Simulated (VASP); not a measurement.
# GaAs, energy along a vibration (SMASS = -2): which settings are enough?

GaAs, atoms displaced along the mode, 2 atoms in the cell. PBEsol, energy along a line of displacements; PAW potentials As, Ga_d (PBE set). VASP 6.6.1.

Wanted: harmonic frequency within 1 %.

Mode: optical mode at Gamma along x.

POSCAR of the starting run:
```
GaAs
1.0
    0.0000000000      2.8268500000      2.8268500000
    2.8268500000      0.0000000000      2.8268500000
    2.8268500000      2.8268500000      0.0000000000
As Ga
1 1
Direct
    0.2568207335      0.2431792665      0.2431792665
   -0.0073292921      0.0073292921      0.0073292921

    0.0096405953   0.0000000000   0.0000000000
   -0.0103594047   0.0000000000   0.0000000000
```

The series start from k mesh: 5 × 5 × 5; Cutoff (eV): 380; Step along the mode (Å): 0.02; Electronic threshold (eV): 1e-7; Precision and projection: Accurate, reciprocal space. Each series keeps the choices made before it, and each single choice may use up half of a tolerance.

## k mesh

| k mesh | Harmonic frequency (THz) | Time (s) |
|---|---|---|
| 2 × 2 × 2 | 8.351 | 10 |
| 3 × 3 × 3 | 8.093 | 14 |
| 4 × 4 × 4 | 7.993 | 21 |
| 5 × 5 × 5 | 7.952 | 33 |
| 6 × 6 × 6 | 7.934 | 49 |
| 7 × 7 × 7 (reference) | 7.928 | 73 |

## Cutoff (eV)

| Cutoff (eV) | Harmonic frequency (THz) | Time (s) |
|---|---|---|
| 200 | 7.978 | 13 |
| 250 | 7.969 | 20 |
| 290 | 7.973 | 21 |
| 330 | 7.971 | 21 |
| 380 | 7.952 | 33 |
| 430 (reference) | 7.951 | 32 |

## Step along the mode (Å)

| Step along the mode (Å) | Harmonic frequency (THz) | Time (s) |
|---|---|---|
| 0.08 | 7.929 | 16 |
| 0.04 | 7.986 | 14 |
| 0.02 | 7.978 | 13 |
| 0.01 (reference) | 7.971 | 12 |

## Electronic threshold (eV)

| Electronic threshold (eV) | Harmonic frequency (THz) | Time (s) |
|---|---|---|
| 0.001 | 7.984 | 10 |
| 0.0001 | 7.986 | 11 |
| 1e-5 | 7.986 | 12 |
| 1e-6 | 7.986 | 12 |
| 1e-7 | 7.986 | 14 |
| 1e-8 (reference) | 7.986 | 16 |

## Precision and projection

| Precision and projection | Harmonic frequency (THz) | Time (s) |
|---|---|---|
| Accurate, reciprocal space | 7.984 | 10 |
| Normal, reciprocal space | 7.902 | 7.6 |
| Normal, Auto | 7.903 | 9.7 |

## Question

The rows run from the loosest to the tightest. For each series: choose the loosest value from which every tighter one stays within half of the tolerance; for a choice without an order, such as the algorithm, keep the first row unless others stay within half of the tolerance and are at least 30 % faster, and then take the fastest.

## Answer

- k mesh: 5 × 5 × 5
- Cutoff (eV): 200
- Step along the mode (Å): 0.04
- Electronic threshold (eV): 0.001
- Precision and projection: Accurate, reciprocal space

## All choices together

| Input | Harmonic frequency (THz) | Time (s) |
|---|---|---|
| defaults on a coarse mesh (naive) | 7.928 | 2.3 |
| chosen settings | 7.984 | 10 |
| reference settings throughout | 7.942 | 72 |

The tolerance is met.

## The input

INCAR:
```
SYSTEM = GaAs
GGA = PS ; PREC = Accurate
ENCUT = 200 ; EDIFF = 0.001
ALGO = Normal ; LREAL = .False.
LASPH = .True. ; ISMEAR = 0
SIGMA = 0.03 ; ISYM = 0
LWAVE = .False. ; LCHARG = .False.
IBRION = 0 ; SMASS = -2
POTIM = 1 ; NSW = 9
NELMIN = 4 ; KPAR = 2
```

KPOINTS:
```
Automatic mesh
0
Gamma
  5 5 5
  0 0 0
```

POSCAR:
```
GaAs
1.0
    0.0000000000      2.8268500000      2.8268500000
    2.8268500000      0.0000000000      2.8268500000
    2.8268500000      2.8268500000      0.0000000000
As Ga
1 1
Direct
    0.2636414670      0.2363585330      0.2363585330
   -0.0146585842      0.0146585842      0.0146585842

    0.0192811906   0.0000000000   0.0000000000
   -0.0207188094   0.0000000000   0.0000000000
```

Commands:
```
cat potpaw_PBE.64/As/POTCAR potpaw_PBE.64/Ga_d/POTCAR > POTCAR
mpirun -np 2 vasp_std > vasp.out
```

The naive input happens to agree within the tolerance here, in 2.3 s.

The chosen input took VASP 6.6.1 10 s on 2 cores (AMD EPYC 9R45 (Zen 5)), a shared host.

## An input that fails: electronic threshold far too loose

It runs to its end, but against the starting run it is off by 2.1 % in the harmonic frequency.

Changed tags against the starting input:
```
- EDIFF = 1e-07
- NELMIN = 4
+ EDIFF = 0.1
```
